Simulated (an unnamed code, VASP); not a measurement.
# ZnSe (Stilleite): VASP beside the unnamed code

Aim: how closely do two programs agree when they are given the same cell, functional and k mesh? The cell is taken from a series of runs on this material, whose earlier steps may have relaxed, scaled, displaced or heated it; both programs get it as it stands.

Method: plane waves, with VASP 6.6.1 beside it; LDA, in the unnamed code.

### Step 1. The starting structure

The structure is tetragonal, space group I-4m2 (No. 119). The conventional cell has a = 3.976 Å, b = 3.976 Å, c = 5.499 Å, α = 90.00°, β = 90.00°, γ = 90.00°. Nearest to Zn lie 4 Se at 2.42 Å. Nearest to Se lie 4 Zn at 2.42 Å. Farther neighbours and most contacts between anions are not listed.

### Step 2. VASP: zone-centre phonons, LDA

Second derivatives magnify differences that forces hide, and they need a tight electronic threshold.

Lines of VASP's logs that name or quote its potential files are left out.

File INCAR:

```
SYSTEM = ZnSe
PREC = Accurate
ENCUT = 500
EDIFF = 1E-08
NELM = 120
ISMEAR = 0
SIGMA = 0.01
LREAL = .FALSE.
ALGO = Normal
GGA = CA
NBANDS = 15
LORBIT = 11
LWAVE = .FALSE.
LCHARG = .FALSE.
ISIF = 2
IBRION = 8
LEPSILON = .TRUE.
LASPH = .TRUE.
GGA_COMPAT = .FALSE.
EFERMI = MIDGAP
KPAR = 2
```

File POSCAR:

```
ZnSe
1.0
    0.0000000000      2.8115121799      2.7495531937
    2.8115121799      0.0000000000      2.7495531937
    2.8115121799      2.8115121799      0.0000000000
Zn Se
1 1
Direct
    0.0000000000      0.0000000000      0.0000000000
    0.7500000000      0.7500000000      0.7500000000
```

File KPOINTS:

```
Automatic mesh
0
Gamma
12 12 12
0 0 0
```

Potentials, in the order of the species: Zn and Se (LDA family, release 64).

Launch:

```console
$ mpirun -np 2 vasp_std
```

Numbers of over 12 decimals in the logs are rounded to 6 here.

Output:

```text
[banner, memory and clock lines left out]
running    2 mpi-ranks, on    1 nodes
 distrk:  each k-point on    1 cores,    2 groups
 distr:  one band on    1 cores,    1 groups

 POSCAR found type information on POSCAR ZnSe
 POSCAR found :  2 types and       2 ions
 LDA part: xc-table for (Slater(with rela. corr.)+CA(PZ))
 , standard interpolation
 POSCAR, INCAR and KPOINTS ok, starting setup
 FFT: planning ... GRIDC
 FFT: planning ... GRID_SOFT
 FFT: planning ... GRID
 WAVECAR not read
 entering main loop
       N       E                     dE             d eps       ncg     rms          rms(c)
DAV:   1     0.848328193425E+02    0.84833E+02   -0.86546E+03  4890   0.135E+03
DAV:   2    -0.235432520169E+01   -0.87187E+02   -0.82424E+02  5429   0.258E+02
DAV:   3    -0.763739240955E+01   -0.52831E+01   -0.52617E+01  5947   0.635E+01
DAV:   4    -0.768194051901E+01   -0.44548E-01   -0.44542E-01  5891   0.619E+00
DAV:   5    -0.768216907207E+01   -0.22855E-03   -0.22855E-03  6206   0.405E-01    0.521E+00
DAV:   6    -0.740211258634E+01    0.28006E+00   -0.59320E-01  7039   0.272E+01    0.394E+00
DAV:   7    -0.737613772525E+01    0.25975E-01   -0.16343E-01  5814   0.409E+00    0.163E+00
DAV:   8    -0.737173655704E+01    0.44012E-02   -0.35238E-03  7231   0.821E-01    0.425E-01
DAV:   9    -0.737117918153E+01    0.55738E-03   -0.94543E-04  5905   0.261E-01    0.591E-02
DAV:  10    -0.737119666515E+01   -0.17484E-04   -0.11535E-04  5955   0.115E-01    0.184E-02
DAV:  11    -0.737118970714E+01    0.69580E-05   -0.15262E-05  7439   0.639E-02    0.440E-03
DAV:  12    -0.737118975480E+01   -0.47659E-07   -0.24902E-06  5856   0.116E-02    0.120E-03
DAV:  13    -0.737118977842E+01   -0.23616E-07   -0.84358E-08  6164   0.257E-03    0.486E-04
DAV:  14    -0.737118977935E+01   -0.93041E-09   -0.81695E-10  3572   0.496E-04
   1 F= -.73711898E+01 E0= -.73711898E+01  d E =0.000000E+00
 Linear response reoptimize wavefunctions to high precision
DAV:   1    -0.737118977843E+01    0.91768E-09   -0.14222E-09  4482   0.725E-04
DAV:   2    -0.737118977847E+01   -0.34561E-10   -0.43614E-10  3061   0.150E-04
 Linear response G [H, r] |phi>, progress :
  Direction:   1
       N       E                     dE             d eps       ncg     rms
RMM:   1    -0.503614518622E+02   -0.50361E+02    0.19478E+02  8057   0.706E+01
RMM:   2    -0.531488579667E+02   -0.27874E+01   -0.97546E+00  8344   0.236E+01
RMM:   3    -0.533046106140E+02   -0.15575E+00   -0.43259E-01  8755   0.492E+00
RMM:   4    -0.533117573337E+02   -0.71467E-02   -0.22969E-02  9191   0.976E-01
RMM:   5    -0.533120361210E+02   -0.27879E-03   -0.12613E-03  9351   0.249E-01
RMM:   6    -0.533121370057E+02   -0.10088E-03    0.15399E-04  9478   0.681E-02
RMM:   7    -0.533121611686E+02   -0.24163E-04    0.12446E-04  9392   0.217E-02
RMM:   8    -0.533121718314E+02   -0.10663E-04   -0.10497E-04  8250   0.758E-03
RMM:   9    -0.533121752505E+02   -0.34192E-05   -0.14673E-04  7328   0.299E-03
RMM:  10    -0.533121767717E+02   -0.15212E-05   -0.65763E-05  6746   0.145E-03
RMM:  11    -0.533121770385E+02   -0.26675E-06   -0.79649E-05  5887   0.907E-04
RMM:  12    -0.533121767137E+02    0.32480E-06   -0.13646E-04  5273   0.724E-04
RMM:  13    -0.533121777361E+02   -0.10225E-05   -0.59398E-05  4736   0.648E-04
RMM:  14    -0.533121775292E+02    0.20694E-06   -0.17841E-04  4310   0.634E-04
RMM:  15    -0.533121777923E+02   -0.26311E-06   -0.10420E-04  3961   0.616E-04
RMM:  16    -0.533121779226E+02   -0.13034E-06   -0.14422E-04  3656   0.629E-04
 Linear response G [H, r] |phi>, progress :
  Direction:   2
       N       E                     dE             d eps       ncg     rms
RMM:   1    -0.470670542927E+02   -0.47067E+02    0.21312E+02  7950   0.712E+01
RMM:   2    -0.504942165014E+02   -0.34272E+01   -0.85649E+00  8279   0.225E+01
RMM:   3    -0.506409770182E+02   -0.14676E+00   -0.31081E-01  8678   0.443E+00
RMM:   4    -0.506493847361E+02   -0.84077E-02   -0.19094E-02  9245   0.897E-01
RMM:   5    -0.506496771684E+02   -0.29243E-03   -0.60461E-04  9279   0.222E-01
RMM:   6    -0.506497823502E+02   -0.10518E-03    0.11168E-04  9443   0.602E-02
RMM:   7    -0.506498038604E+02   -0.21510E-04    0.83197E-05  9328   0.190E-02
RMM:   8    -0.506498119132E+02   -0.80528E-05    0.10089E-04  8188   0.641E-03
RMM:   9    -0.506498147441E+02   -0.28309E-05    0.62398E-05  7227   0.246E-03
RMM:  10    -0.506498154484E+02   -0.70425E-06    0.68539E-05  6645   0.113E-03
RMM:  11    -0.506498164544E+02   -0.10060E-05    0.54357E-05  5843   0.652E-04
RMM:  12    -0.506498157316E+02    0.72281E-06    0.49199E-05  5281   0.493E-04
RMM:  13    -0.506498165385E+02   -0.80693E-06    0.57083E-05  4773   0.434E-04
RMM:  14    -0.506498166868E+02   -0.14832E-06    0.27202E-05  4378   0.414E-04
RMM:  15    -0.506498163393E+02    0.34756E-06    0.56862E-05  4003   0.410E-04
RMM:  16    -0.506498169475E+02   -0.60818E-06    0.46482E-05  3666   0.405E-04
 Linear response G [H, r] |phi>, progress :
  Direction:   3
[...]
RMM:   8    -0.844103716138E+00   -0.14062E-07   -0.31906E-07  5570   0.362E-04
RMM:   9    -0.844103695521E+00    0.20617E-07   -0.50194E-08  4967   0.169E-04
RMM:  10    -0.844103698537E+00   -0.30158E-08   -0.40867E-08  4051   0.857E-05
 change of polarisation eV/A/(eV/A) component  3 :     0.631    -0.405     1.688
[...]
RMM:   1    -0.775389931280E+00   -0.77539E+00   -0.31774E+00 11639   0.361E+00
RMM:   2    -0.843614438054E+00   -0.68225E-01   -0.13467E-02 14726   0.690E-01    0.138E+00
RMM:   3    -0.805477188346E+00    0.38137E-01   -0.23309E-02 14096   0.839E-01    0.746E-01
RMM:   4    -0.819367343656E+00   -0.13890E-01   -0.27134E-02 14767   0.873E-01    0.140E-01
RMM:   5    -0.826974777260E+00   -0.76074E-02   -0.11552E-03 14771   0.184E-01    0.284E-02
RMM:   6    -0.827782432099E+00   -0.80765E-03   -0.59694E-05 14098   0.457E-02    0.158E-02
RMM:   7    -0.828021862255E+00   -0.23943E-03   -0.58737E-06 14948   0.132E-02    0.122E-03
RMM:   8    -0.828037608813E+00   -0.15747E-04   -0.94837E-07 14648   0.253E-03    0.820E-04
RMM:   9    -0.828035971253E+00    0.16376E-05    0.82148E-08 15335   0.872E-04    0.791E-05
RMM:  10    -0.828037916763E+00   -0.19455E-05   -0.22980E-07 12339   0.235E-04    0.418E-05
RMM:  11    -0.828038484939E+00   -0.56818E-06    0.41211E-07 10865   0.112E-04    0.861E-06
 change of polarisation eV/A/(eV/A) component  3 :     0.525     0.064     1.567
 dielectric tensor                  component  3 :     2.184     0.267     7.521
 Linear response DOF=           4
 Linear response progress:
  Degree of freedom:   1/  4
       N       E                     dE             d eps       ncg     rms          rms(c)
RMM:   1    -0.212954098860E+00   -0.21295E+00   -0.95620E-03 20001   0.205E+00
RMM:   2    -0.211145277835E+00    0.18088E-02   -0.25257E-03 22769   0.386E-01    0.891E-02
RMM:   3    -0.210903953132E+00    0.24132E-03   -0.36654E-05 25861   0.482E-02    0.535E-02
RMM:   4    -0.210609581898E+00    0.29437E-03   -0.16669E-05 26804   0.281E-02    0.271E-03
RMM:   5    -0.210626845106E+00   -0.17263E-04   -0.59632E-07 27529   0.526E-03    0.749E-04
RMM:   6    -0.210625390074E+00    0.14550E-05   -0.42694E-08 28005   0.101E-03    0.332E-04
RMM:   7    -0.210625134007E+00    0.25607E-06   -0.13116E-08 27600   0.311E-04    0.340E-05
RMM:   8    -0.210624805243E+00    0.32876E-06   -0.25210E-09 27648   0.108E-04    0.112E-05
RMM:   9    -0.210624812335E+00   -0.70923E-08   -0.16450E-09 28496   0.445E-05    0.377E-06
 first order change of Fermi-energy  -0.11297E-04
 force on displaced ion       1 direction 1 :  -6.187   0.000   0.000
 Born effective charge ion    1 direction 1 :   2.003   0.000   0.000
 Linear response progress:
  Degree of freedom:   2/  4
       N       E                     dE             d eps       ncg     rms          rms(c)
RMM:   1    -0.212740720530E+00   -0.21274E+00   -0.81521E-03 11762   0.206E+00
RMM:   2    -0.211035063639E+00    0.17057E-02   -0.24119E-03 13338   0.376E-01    0.877E-02
RMM:   3    -0.210790846152E+00    0.24422E-03   -0.36160E-05 15119   0.476E-02    0.527E-02
RMM:   4    -0.210494431836E+00    0.29641E-03   -0.17506E-05 15505   0.289E-02    0.281E-03
RMM:   5    -0.210512422407E+00   -0.17991E-04   -0.64499E-07 16080   0.558E-03    0.743E-04
RMM:   6    -0.210510113578E+00    0.23088E-05   -0.36915E-08 16394   0.105E-03    0.334E-04
RMM:   7    -0.210509817674E+00    0.29590E-06   -0.81184E-09 16140   0.329E-04    0.361E-05
RMM:   8    -0.210509518053E+00    0.29962E-06   -0.18266E-09 16162   0.113E-04    0.117E-05
RMM:   9    -0.210509536598E+00   -0.18545E-07   -0.14066E-09 16632   0.478E-05    0.406E-06
RMM:  10    -0.210509532124E+00    0.44740E-08   -0.13578E-09 14926   0.244E-05    0.192E-06
 first order change of Fermi-energy  -0.66298E-04
 force on displaced ion       1 direction 3 :  -0.000  -0.000  -6.062
 Born effective charge ion    1 direction 3 :   0.000   0.000   1.934
 Linear response progress:
  Degree of freedom:   3/  4
       N       E                     dE             d eps       ncg     rms          rms(c)
RMM:   1    -0.826180270185E-01   -0.82618E-01    0.10528E-01 34697   0.176E+00
RMM:   2    -0.819904077759E-01    0.62762E-03   -0.32141E-03 22496   0.506E-01    0.121E-01
RMM:   3    -0.821599727232E-01   -0.16956E-03   -0.17634E-04 25189   0.104E-01    0.662E-02
RMM:   4    -0.824504038788E-01   -0.29043E-03   -0.43145E-05 25475   0.458E-02    0.820E-03
RMM:   5    -0.824558590027E-01   -0.54551E-05   -0.13953E-06 25731   0.899E-03    0.392E-03
RMM:   6    -0.824470808041E-01    0.87782E-05   -0.11199E-07 25552   0.236E-03    0.170E-03
RMM:   7    -0.824428545589E-01    0.42262E-05   -0.51073E-08 25682   0.913E-04    0.332E-04
RMM:   8    -0.824448650039E-01   -0.20104E-05   -0.45055E-09 26416   0.304E-04    0.461E-05
RMM:   9    -0.824450315083E-01   -0.16650E-06    0.10875E-10 26758   0.101E-04    0.125E-05
RMM:  10    -0.824449320239E-01    0.99484E-07    0.19519E-09 26797   0.303E-05    0.431E-06
RMM:  11    -0.824449460053E-01   -0.13981E-07    0.14198E-09 23518   0.159E-05    0.205E-06
RMM:  12    -0.824449506916E-01   -0.46863E-08    0.17432E-09 14977   0.113E-05    0.240E-07
 first order change of Fermi-energy   0.11581E-03
 force on displaced ion       2 direction 1 :  -6.240   0.000  -0.000
 Born effective charge ion    2 direction 1 :  -2.009   0.000   0.000
 Linear response progress:
  Degree of freedom:   4/  4
       N       E                     dE             d eps       ncg     rms          rms(c)
RMM:   1    -0.824699957692E-01   -0.82470E-01    0.10338E-01 20105   0.175E+00
RMM:   2    -0.818822214307E-01    0.58777E-03   -0.32170E-03 13332   0.498E-01    0.119E-01
RMM:   3    -0.820414134330E-01   -0.15919E-03   -0.17070E-04 14719   0.102E-01    0.652E-02
RMM:   4    -0.823237895268E-01   -0.28238E-03   -0.39143E-05 14900   0.438E-02    0.795E-03
RMM:   5    -0.823311456365E-01   -0.73561E-05   -0.12814E-06 15040   0.827E-03    0.385E-03
RMM:   6    -0.823222127246E-01    0.89329E-05   -0.93576E-08 14879   0.214E-03    0.150E-03
RMM:   7    -0.823184644664E-01    0.37483E-05   -0.18979E-08 15002   0.807E-04    0.280E-04
RMM:   8    -0.823203261984E-01   -0.18617E-05   -0.40427E-09 15449   0.267E-04    0.366E-05
RMM:   9    -0.823204517149E-01   -0.12552E-06    0.11717E-09 15526   0.890E-05    0.105E-05
RMM:  10    -0.823203559897E-01    0.95725E-07    0.22282E-09 15585   0.294E-05    0.357E-06
RMM:  11    -0.823203676339E-01   -0.11644E-07    0.17019E-09 13756   0.164E-05    0.176E-06
RMM:  12    -0.823203720066E-01   -0.43727E-08    0.17589E-09  8451   0.122E-05    0.197E-07
 first order change of Fermi-energy   0.72395E-03
 force on displaced ion       2 direction 3 :   0.000   0.000  -6.137
 Born effective charge ion    2 direction 3 :   0.000   0.000  -1.940
 Born effective charges drift removed
 Linear response finished
```

OUTCAR, selected parts (step 2):

```text
ion  position               nearest neighbor table
   1  0.000  0.000  0.000-   2 2.42   2 2.42   2 2.42   2 2.42
   2  0.750  0.750  0.750-   1 2.42   1 2.42   1 2.42   1 2.42

  LATTYP: Found a body centered tetragonal cell.
 ALAT       =     3.9760786556
 C/A-ratio  =     1.3830476869

 Subroutine GETGRP returns: Found  8 space group operations
 (whereof  8 operations were pure point group operations)

The static configuration has the point symmetry D_2d.

 Found    163 irreducible k-points:

   k-points           NKPTS =    163   k-points in BZ     NKDIM =    163   number of bands    NBANDS=     15

   dimension x,y,z NGX =    30 NGY =   30 NGZ =   30
   dimension x,y,z NGXF=    60 NGYF=   60 NGZF=   60

   ENCUT  =  500.0 eV  36.75 Ry    6.06 a.u.   7.17  7.17  7.25*2*pi/ulx,y,z

   NELECT =      18.0000    total number of electrons

 k-points in reciprocal lattice and weights: Automatic mesh
   0.00000000  0.00000000  0.00000000       0.001
   0.08333333  0.00000000  0.00000000       0.005
   0.16666667  0.00000000  0.00000000       0.005
   0.25000000  0.00000000  0.00000000       0.005
   0.33333333  0.00000000  0.00000000       0.005
   0.41666667  0.00000000  0.00000000       0.005
   0.50000000  0.00000000  0.00000000       0.002
   0.08333333  0.08333333  0.00000000       0.001
   0.16666667  0.08333333  0.00000000       0.005
[...]
-0.33333333  0.16666667  0.50000000       0.002
  -0.25000000  0.25000000  0.50000000       0.001

 average (electrostatic) potential at core
       1 -37.9067       2 -61.8607

  Total       -0.1235334     -0.1235334      0.0988718      0.0000000      0.0000000     -0.0000000
  in kB       -4.5532652     -4.5532652      3.6442746      0.0000000      0.0000000     -0.0000000
  external PRESSURE =      -1.8207520 kB  Pullay stress =       0.0000000 kB

  energy-cutoff  :      500.00
  volume of cell :       43.47
      direct lattice vectors                 reciprocal lattice vectors
     0.000000000  2.811512180  2.749553194    -0.177840240  0.177840240  0.181847728
     2.811512180  0.000000000  2.749553194     0.177840240 -0.177840240  0.181847728
     2.811512180  2.811512180  0.000000000     0.177840240  0.177840240 -0.181847728

 POSITION                                       TOTAL-FORCE (eV/Angst)
 -----------------------------------------------------------------------------------
      0.00000      0.00000      0.00000         0.000000      0.000000     -0.000000
      4.21727      4.21727      4.12433        -0.000000     -0.000000      0.000000
 -----------------------------------------------------------------------------------
    total drift:                               -0.000000     -0.000000      0.000001

 MACROSCOPIC STATIC DIELECTRIC TENSOR (including local field effects in DFT)
 ------------------------------------------------------
           7.579590     0.000000    -0.000000
           0.000000     7.579590    -0.000000
           0.000000     0.000000     7.521181
 ------------------------------------------------------

 PIEZOELECTRIC TENSOR (including local field effects)  for field in x, y, z        (C/m^2)
          XX          YY          ZZ          XY          YZ          ZX
  --------------------------------------------------------------------------------
  x     0.00000     0.00000     0.00000     0.00000     0.67671     0.00000
  y     0.00000     0.00000     0.00000     0.00000     0.00000     0.67671
  z     0.00000     0.00000     0.00000     0.70919     0.00000     0.00000

 BORN EFFECTIVE CHARGES (including local field effects) (in |e|, cummulative output)
 ---------------------------------------------------------------------------------
 ion    1
    1     2.00661     0.00000     0.00000
    2     0.00000     2.00661     0.00000
    3     0.00000     0.00000     1.93693
 ion    2
    1    -2.00661     0.00000     0.00000
    2     0.00000    -2.00661     0.00000
    3     0.00000     0.00000    -1.93693

 Eigenvectors and eigenvalues of the dynamical matrix
 ----------------------------------------------------

   1 f  =    6.514408 THz    40.931232 2PiTHz  217.297260 cm-1    26.941414 meV
             X         Y         Z           dx          dy          dz
      0.000000  0.000000  0.000000     0.738179    0.000000   -0.000000
      4.217268  4.217268  4.124330    -0.674605   -0.000000    0.000000

   2 f  =    6.514408 THz    40.931232 2PiTHz  217.297260 cm-1    26.941414 meV
             X         Y         Z           dx          dy          dz
      0.000000  0.000000  0.000000     0.000000   -0.738179    0.000000
      4.217268  4.217268  4.124330    -0.000000    0.674605   -0.000000

   3 f  =    6.454070 THz    40.552120 2PiTHz  215.284611 cm-1    26.691878 meV
             X         Y         Z           dx          dy          dz
      0.000000  0.000000  0.000000     0.000000   -0.000000   -0.737537
      4.217268  4.217268  4.124330    -0.000000    0.000000    0.675306

   4 f/i=    0.013712 THz     0.086156 2PiTHz    0.457387 cm-1     0.056709 meV
             X         Y         Z           dx          dy          dz
      0.000000  0.000000  0.000000    -0.410193    0.535569    0.000000
      4.217268  4.217268  4.124330    -0.448849    0.586040    0.000000

   5 f/i=    0.013712 THz     0.086156 2PiTHz    0.457387 cm-1     0.056709 meV
             X         Y         Z           dx          dy          dz
      0.000000  0.000000  0.000000     0.535569    0.410193    0.000000
      4.217268  4.217268  4.124330     0.586040    0.448849    0.000000

   6 f/i=    0.019717 THz     0.123886 2PiTHz    0.657693 cm-1     0.081543 meV
             X         Y         Z           dx          dy          dz
      0.000000  0.000000  0.000000    -0.000000   -0.000000    0.675306
      4.217268  4.217268  4.124330    -0.000000   -0.000000    0.737537

 MACROSCOPIC STATIC DIELECTRIC TENSOR IONIC CONTRIBUTION
 ------------------------------------------------------
           2.697704     0.000000     0.000000
           0.000000     2.697704     0.000000
           0.000000     0.000000     2.560342
 ------------------------------------------------------

 ELASTIC MODULI CONTR FROM IONIC RELAXATION (kBar)
 Direction    XX          YY          ZZ          XY          YZ          ZX
 --------------------------------------------------------------------------------
 XX           0.0000      0.0000      0.0000      0.0000      0.0000      0.0000
 YY           0.0000      0.0000      0.0000      0.0000      0.0000      0.0000
 ZZ           0.0000      0.0000      0.0000      0.0000      0.0000      0.0000
 XY           0.0000      0.0000      0.0000   -214.5423      0.0000      0.0000
 YZ           0.0000      0.0000      0.0000      0.0000   -219.5646     -0.0000
 ZX           0.0000      0.0000      0.0000      0.0000     -0.0000   -204.2521
 --------------------------------------------------------------------------------

 PIEZOELECTRIC TENSOR IONIC CONTR  for field in x, y, z        (C/m^2)
          XX          YY          ZZ          XY          YZ          ZX
  --------------------------------------------------------------------------------
  x     0.00000     0.00000     0.00000     0.00000    -0.72419    -0.00000
  y     0.00000     0.00000     0.00000     0.00000    -0.00000    -0.69848
  z     0.00000     0.00000     0.00000    -0.69739     0.00000     0.00000
```

The dielectric response converges more slowly with the mesh than energies do, so tensor and charges may still move on a finer one.

(Continued in part 2 of 2.)

[Lines on the potential files, build, host, timing and source positions are cut from VASP's logs without a mark.]

[Logs are printed without paths, hosts, clocks, repeated set-up lines and the standing remarks that a program may print on its own settings, such as how far it seeks lower states.]

[Hosts, paths, dates, database ids (printed as entryN), source tags and the programs' standing remarks are cut or masked in the printed files.]

[VASP runs that did not converge can be left out without a line of their own.]
